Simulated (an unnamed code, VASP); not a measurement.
# ZrO2 in two plane-wave programs, part 2 of 2

Wanted: the spread between two codes on one cell, functional and k mesh. The cell is taken from a series of runs on this material, whose earlier steps may have relaxed, scaled, displaced or heated it; both programs get it as it stands.

VASP 6.6.1 and the unnamed code.

So far: The starting structure; VASP: relaxation of cell and atoms, PBE with D3(BJ).

## Step 3: unnamed code: relaxation of cell and atoms, PBE with D3(BJ)

Level of this step: the unnamed code beside VASP: Kohn-Sham DFT, plane waves, PBE with D3(BJ) (unnamed code).

The unnamed code runs on its default PAW (the set named soft_2) files.

The same cell, functional, mesh and smearing now go to the unnamed code, which takes its cutoff from its data sets.

input.yaml reads:

```yaml
crystal:
  lattice:
    - [5.1487, 0.0, 0.0]
    - [0.0, 5.2023, 0.0]
    - [-0.8477618041, 0.0, 5.2551587544]
  atoms:
    - { symbol: Zr, position: [0.2762, 0.0397, 0.209] }
    - { symbol: Zr, position: [0.7238, 0.5397, 0.291] }
    - { symbol: Zr, position: [0.7238, 0.9603, 0.791] }
    - { symbol: Zr, position: [0.2762, 0.4603, 0.709] }
    - { symbol: O, position: [0.449, 0.7559, 0.4792] }
    - { symbol: O, position: [0.551, 0.2559, 0.0208] }
    - { symbol: O, position: [0.551, 0.2441, 0.5208] }
    - { symbol: O, position: [0.449, 0.7441, 0.9792] }
    - { symbol: O, position: [0.0694, 0.3315, 0.3463] }
    - { symbol: O, position: [0.9306, 0.8315, 0.1537] }
    - { symbol: O, position: [0.9306, 0.6685, 0.6537] }
    - { symbol: O, position: [0.0694, 0.1685, 0.8463] }
kpoints:
  mp_grid: { grid: [4, 4, 4] }
hamiltonian:
  xc: pbe
  dispersion: d3bj
scf:
  occupations: { method: gaussian, width: 0.02 }
output:
  forces: true
  stress: true
  eigenvalues: true
relax:
  adjacent_minimum: "off"
  f_tol: 0.005
  max_steps: 60
  cell: { stress_tol: 0.03 }
```

On the command line:

```sh
dft run input.yaml --threads 4 --pin off --max-ram 16384MiB --backend cpu --events-out ev --progress --plain --runs-dir out
```

Numbers of over 12 decimals in the logs are rounded to 6 here.

The program printed:

```text
Engine: dft, x86_64-unknown-linux-gnu
Pseudopotentials: kind: paw
Pseudopotential: Zr, paw, valence charge 12, recommended cutoff 420 eV (normal), Zr.paw
Pseudopotential: O, paw, valence charge 6, recommended cutoff 420 eV (normal), O.paw
Functional definition: PBE
  parameter kappa = 0.804
  parameter beta = 0.066725
  exchange = pbe_x(kappa = kappa, mu = beta*pi^2/3)
  correlation = pbe_c(beta = beta)
Crystal: 12 atoms, lattice volume = 140.760 Å³
Basis set: ecut = 420 eV, 2755 PW (Γ), exchange–correlation on 72×72×72 points (8 copies of the dense FFT grid, shifted against one another)
Bands: 60, of which v1, the nominal top of the filled ones, is band 48 counted from 1 (47 counted from 0)
Symmetry: 4 space group operations
Space group: P21/c (ITA 14), of the structure as read, at distance tolerance 5.2e-5 Å
k-points: 30 of 64
Non-local potential: Zr, projectors of the file, l = 0: 3, l = 1: 2, l = 2: 2, l = 3: 2
Non-local potential: O, projectors of the file, l = 0: 2, l = 1: 2, l = 2: 1
PAW form: soft (Blöchl's): semilocal exchange-correlation on the pseudo side does not see the compensation charge
PAW one-centre angular grid: Zr, 590 points (default); XC on 64 Gauss nodes
PAW one-centre angular grid: O, 110 points (default); XC on 64 Gauss nodes
Initial density: superposition of atomic densities (neutral atoms: chi_scale 0, normalization atom), corrected by the library's trained network
Initial wavefunctions: pseudopotential atomic-orbital guess
Functional: x = pbe(κ = 0.804, μ = 0.219515), c = pbe(β = 0.066725)
SCF iter   1: F=—  HF=-21299.079251 eV  |F-HF|=—  |Δ(HF+E_count)|=         —  Δρ=3.53e-3  dr2=5.79e-3  ethr=1.77e-3  ⟨swp⟩=5.2  Hψ=6725  notcnv=0  defer=12
preconditioner: auto → Resta (q_TF=auto, 2.560 Å⁻¹)  ε∞=4.1  [insulator: Δε(μ)=3.680 eV  Ē_g=16.705 eV  σ=0.020 eV  W_gap=1.00  n_scr=34 (ndim 8)  ℏωp=29.4 eV  f_vac=0.028  D(μ)=0.00/eV (n_scr^D=0)  ε∞_Penn≈4.1]
SCF iter   2: F=—  HF=-21299.079809 eV  |F-HF|=—  |Δ(HF+E_count)|=   5.59e-4  Δρ=1.83e-3  dr2=1.17e-3  ethr=6.03e-6  ⟨swp⟩=2.0  Hψ=3689  notcnv=0  defer=179
SCF iter   3: F=—  HF=-21299.080766 eV  |F-HF|=—  |Δ(HF+E_count)|=   9.57e-4  Δρ=7.38e-4  dr2=3.15e-4  ethr=1.22e-6  ⟨swp⟩=2.0  Hψ=2369  notcnv=0  defer=179
SCF iter   4: F=—  HF=-21299.081004 eV  |F-HF|=—  |Δ(HF+E_count)|=   2.38e-4  Δρ=9.50e-5  dr2=7.27e-6  ethr=3.28e-7  ⟨swp⟩=2.0  Hψ=2575  notcnv=0  defer=179
SCF iter   5: F=—  HF=-21299.080974 eV  |F-HF|=—  |Δ(HF+E_count)|=   3.02e-5  Δρ=5.75e-5  dr2=3.69e-6  ethr=7.58e-9  ⟨swp⟩=2.0  Hψ=2941  notcnv=0  defer=179
SCF iter   6: F=—  HF=-21299.080973 eV  |F-HF|=—  |Δ(HF+E_count)|=   2.49e-7  Δρ=1.44e-5  dr2=2.92e-7  ethr=3.84e-9  ⟨swp⟩=2.0  Hψ=2465  notcnv=0  defer=179
SCF iter   7: F=-21299.080974 eV  HF=-21299.080974 eV  |F-HF|=2.80e-8  |Δ(HF+E_count)|=   1.61e-7  Δρ=4.05e-6  dr2=2.34e-8  ethr=1.04e-10  ⟨swp⟩=10.4  Hψ=6950  notcnv=0
SCF 1 converged in 7 iterations: F = -21299.080974 eV  dr2 = 2.34e-8
  greatest PAW one-centre occupation: 0.995 electrons in one spin orbital (limit 2), on the Zr atom at site 3 (counted from 0), in its partial waves of l = 0
relax step   1: F+E_penalty+E_count = -21299.08097357 eV  Δ(F+E_penalty+E_count) = +0.000e0 eV  max|allowed force component| = 1.153e-1 eV/Å  Δτ_max = 0.0000 Å  P = +1.363 GPa  Ω = 140.760 Å³  (7 SCF iters, dr2 threshold 1.00e-7 eV, accepted)
[...]
relax step   9: F+E_penalty+E_count = -21299.09550550 eV  Δ(F+E_penalty+E_count) = +6.856e-5 eV  max|allowed force component| = 3.409e-4 eV/Å  Δτ_max = 0.0005 Å  P = +0.001 GPa  Ω = 141.377 Å³  energy of the carried Pulay correction = -8.137e-5 eV  (4 SCF iters, dr2 threshold 1.84e-8 eV, accepted)
[...]
relax step  10: F+E_penalty+E_count = -21299.09554165 eV  Δ(F+E_penalty+E_count) = -3.615e-5 eV  max|allowed force component| = 3.433e-4 eV/Å  Δτ_max = 0.0000 Å  P = +0.001 GPa  Ω = 141.377 Å³  stress off target by 5.05e-3 GPa  SCF on the basis re-selected at this cell (its energy is not comparable with the rows above)  (5 SCF iters)
basis re-selected at this cell: Δ(F+E_penalty+E_count) = -3.615e-5 eV, ΔP = +0.000 GPa vs the last step (what re-selecting the basis moved, of the pressure what is left beyond the Pulay correction that the steps carried, after the strain that the cell walked since its last selection, with what the two solves' SCF thresholds leave and, on support functions, any second-order correction that the steps lacked; it is no m [...]
SCF converged after 5 iterations
Free energy (F): -21299.095542 eV
Harris-Foulkes:  -21299.095542 eV  (|F-HF|=7.13e-10)
Internal energy: -21299.095542 eV  (E = F + TS)
E sigma→0 (E₀):  -21299.095542 eV
Fermi energy:    12.250077 eV
--- Per-component energies (eV) ---
  E_band       = -369.373689
  E_kinetic    = 2749.690831
  E_local      = -5088.818889  (includes V_loc(G=0)·N_el)
  E_nonlocal   = 685.683508
  E_hartree    = 1707.164787
  E_xc         = -1246.943677
  E_vxc        = -1529.966703  (∫ρ·V_xc dr)
  E_paw        = -13075.793525  (= ΣΔE_a)
  E_vpaw       = -600.312057  (= ΣTr[D̂ρ^β])
  E_aug_tail   = 0.019934  (compensation charges beyond the density's cutoff)
  E_ewald      = -7027.106598
  E_disp       = -2.991912  (pairwise vdW)
  E_smearing   = -0.000000  (= −TS)
  E_closure    = 0.000000  (closes the sum)
  Σ components = -21299.095542   (vs F -21299.095542, Δ=0.00e0)
--- Forces (eV/Å), atoms counted from 1 ---
  atom   1  Zr    -0.00003257     0.00005337     0.00003177
  atom   2  Zr     0.00003257     0.00005337    -0.00003177
  atom   3  Zr     0.00003257    -0.00005337    -0.00003177
  atom   4  Zr    -0.00003257    -0.00005337     0.00003177
  atom   5  O     -0.00002084     0.00034335    -0.00005237
  atom   6  O      0.00002084     0.00034335     0.00005237
  atom   7  O      0.00002084    -0.00034335     0.00005237
  atom   8  O     -0.00002084    -0.00034335    -0.00005237
  atom   9  O      0.00032960    -0.00018964    -0.00014016
  atom  10  O     -0.00032960    -0.00018964     0.00014016
  atom  11  O     -0.00032960     0.00018964     0.00014016
  atom  12  O      0.00032960     0.00018964    -0.00014016
  max |Σ_I F_I| component: 1.08e-19 eV/Å
--- Stress (GPa, compression-positive) ---
        0.004661       0.000000      -0.001671
        0.000000       0.001348       0.000000
       -0.001671       0.000000      -0.002108
  P = ⅓ Tr σ = 0.0013 GPa (0.013 kbar)
--- Band table (eV; the first three rows and the last of 30) ---
  k-point 0: bands = [... 44 lower, 9.7968, 9.9487, 10.2513, 10.4324, 14.4394, 14.8253, 15.1171, 15.3744, ... 8 higher]
  k-point 1: bands = [... 44 lower, 9.7972, 9.8860, 10.0918, 10.2227, 14.5201, 14.8437, 14.8677, 15.2331, ... 8 higher]
  k-point 2: bands = [... 44 lower, 9.6830, 9.6830, 9.9969, 9.9969, 14.6795, 14.6795, 14.9659, 14.9659, ... 8 higher]
  k-point 29: bands = [... 44 lower, 9.4145, 9.4145, 9.7679, 9.7679, 14.5716, 14.5716, 15.0936, 15.0936, ... 8 higher]
--- Relaxed structure (8 steps of the walk, 8 accepted, 2 SCFs on fresh bases) ---
  F+E_penalty+E_count = -21299.09554165 eV   max|allowed force component| = 3.433e-4 eV/Å   (the final SCF, on the basis selected at the relaxed cell)
  cell:  # Å, volume = 141.3770 Å³
    - [5.147004, 0, -0.012218]
    - [0, 5.234206, 0]
    - [-0.859953, 0, 5.249796]
  atoms:
    - { symbol: Zr, position: [0.276712, 0.042821, 0.209697] }
    - { symbol: Zr, position: [0.723288, 0.542821, 0.290303] }
    - { symbol: Zr, position: [0.723288, 0.957179, 0.790303] }
    - { symbol: Zr, position: [0.276712, 0.457179, 0.709697] }
    - { symbol: O, position: [0.448164, 0.757884, 0.478982] }
    - { symbol: O, position: [0.551836, 0.257884, 0.021018] }
    - { symbol: O, position: [0.551836, 0.242116, 0.521018] }
    - { symbol: O, position: [0.448164, 0.742116, 0.978982] }
    - { symbol: O, position: [0.070435, 0.336916, 0.340533] }
    - { symbol: O, position: [0.929565, 0.836916, 0.159467] }
    - { symbol: O, position: [0.929565, 0.663084, 0.659467] }
    - { symbol: O, position: [0.070435, 0.163084, 0.840533] }
```

Elapsed: 25 s, on 4 threads of Intel Xeon Platinum 8488C (Sapphire Rapids), shared host; peak memory 0.7 GiB.

In the SCF lines HF is the Harris–Foulkes energy and dr2 the Hartree energy of the density residual, in eV; the loop may stop once dr2 is under the threshold and the program's other checks hold. Hψ counts applications of the Hamiltonian.

## Step 4: Side by side

Known differences besides the potentials themselves: the cutoff is 420 eV in the unnamed code and 600 eV in VASP; the unnamed code adds a Pulay correction to the stress that steers its cell, VASP none. Total energies have different zeros and are not compared.

Compared:

```csv
quantity,unnamed code,VASP,difference
volume (Å³),141.38,141.42,-0.03 %
"edge a after relaxation, in the typed setting (Å)",5.147,5.146,+0.01 %
"edge b after relaxation, in the typed setting (Å)",5.234,5.237,-0.05 %
"edge c after relaxation, in the typed setting (Å)",5.320,5.318,+0.03 %
```

## Step 5: What came out

- difference in edge b after relaxation, in the typed setting (relaxation of cell and atoms, PBE with D3(BJ)): -0.046 %

The difference in edge b after relaxation, in the typed setting is -0.046 % (relaxation of cell and atoms, PBE with D3(BJ)), within the 1.2 % picked in this series as the mark of a large difference, as far as the stopping tolerances let one tell. 1 further pair of this series is not shown here. Such differences can come from data sets, numerical settings and the points named under the comparisons, not from the functional's error against experiment.

[Lines on the potential files, build, host, timing and source positions are cut from VASP's logs without a mark.]

[Logs are printed without paths, hosts, clocks, repeated set-up lines and the standing remarks that a program may print on its own settings, such as how far it seeks lower states.]

[Hosts, paths, dates, database ids (printed as entryN), source tags and the programs' standing remarks are cut or masked in the printed files.]

[VASP runs that did not converge can be left out without a line of their own.]
